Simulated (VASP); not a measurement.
Runs of VASP 6.6.1 on KPt. It takes space group P-6m2 (No. 187, hexagonal). Conventional cell: a = 3.001 Å, b = 3.001 Å, c = 5.346 Å, α = 90.00°, β = 90.00°, γ = 120.00°. Pt (site symmetry -6m2) is surrounded by 6 Pt at 3.00 Å and 6 K at 3.19 Å. K (site symmetry -6m2) is surrounded by 6 K at 3.00 Å and 6 Pt at 3.19 Å. The cell comes from a database or a generator and needn't be the stable form of this composition.

| task | level | potentials or basis | spin | U | cell | k mesh | cutoff (eV) | smearing | optimiser | other keys | gap on the mesh (eV) | pressure (GPa) |
| --- | --- | --- | --- | --- | --- | --- | --- | --- | --- | --- | --- | --- |
| single point | RPBE | VASP PAW PBE potentials, release 64 (Pt, K_sv) | off | - | as given | 10 × 10 × 5 | 520 | gaussian 0.02 eV | - | - | none | 3.4 |
| density of states | PBE+U | VASP PAW PBE potentials, release 64 (Pt, K_sv) | SOC, no magnetisation | Pt d U = 2 eV | volume scaled by 0.96 | 7 × 7 × 4 | 520 | methfessel-paxton 0.2 eV | - | - | - | 2.5 |
| single point | RPBE+D3(BJ)+U | VASP PAW PBE potentials, release 64 (Pt, K_sv) | off | Pt d U = 5.3 eV | as given | 10 × 10 × 5 | 520 | methfessel-paxton 2 0.2 eV | - | ISMEAR = 2; SIGMA = 0.2 | none | -24.9 |
| single point | r2SCAN+D4 | VASP PAW PBE potentials, release 54 (Pt, K_sv) | off | - | as given | 10 × 10 × 5 | 520 | gaussian 0.05 eV | - | - | none | (a) |
| relaxation of cell and atoms | PBEsol | VASP PAW PBE potentials, release 64 (Pt, K_sv) | off | - | relaxed from: cell strained at random at fixed volume | 10 × 10 × 5 | 600 | methfessel-paxton 0.1 eV | vasp | - | none | 0.0 |
| single point | revTPSS+D3(BJ) | VASP PAW PBE potentials, release 64 (Pt, K_sv) | off | - | as given | 10 × 10 × 5 | 520 | gaussian 0.05 eV | - | - | none | (b) |

Estimate the missing entries.

(a) -2.7; (b) -7.7.

Caveats: the PAW data sets were made with another functional, which shifts forces and pressure a little (some runs); pairwise dispersion overbinds metals, which lowers pressure and volume (some runs); the U is typed as a test and isn't derived for this compound (some runs); U without spin polarisation on a metal has little footing (some runs).

A k mesh can miss the band edges, and rows without SOC leave out spin-orbit coupling on Pt.

A gap of «none» marks a metal or a gap under the smearing width.

Time and hardware: 6 timed runs behind this (inputs of 2 atoms) took 9.1 s to 11 min of wall time each (median 78 s), on one MPI rank of Intel Xeon Platinum 8259CL (Skylake/Cascade Lake) or Intel Xeon Platinum 8559C (Emerald Rapids). Among them: RPBE+D3(BJ)+U single point, 9.1 s; RPBE single point, 29 s; r2SCAN+D4 single point, 77 s; revTPSS+D3(BJ) single point, 79 s; PBEsol cell relaxation, 11 min. Each time covers all that its run computed. The hosts were shared with other jobs, which can slow a run.
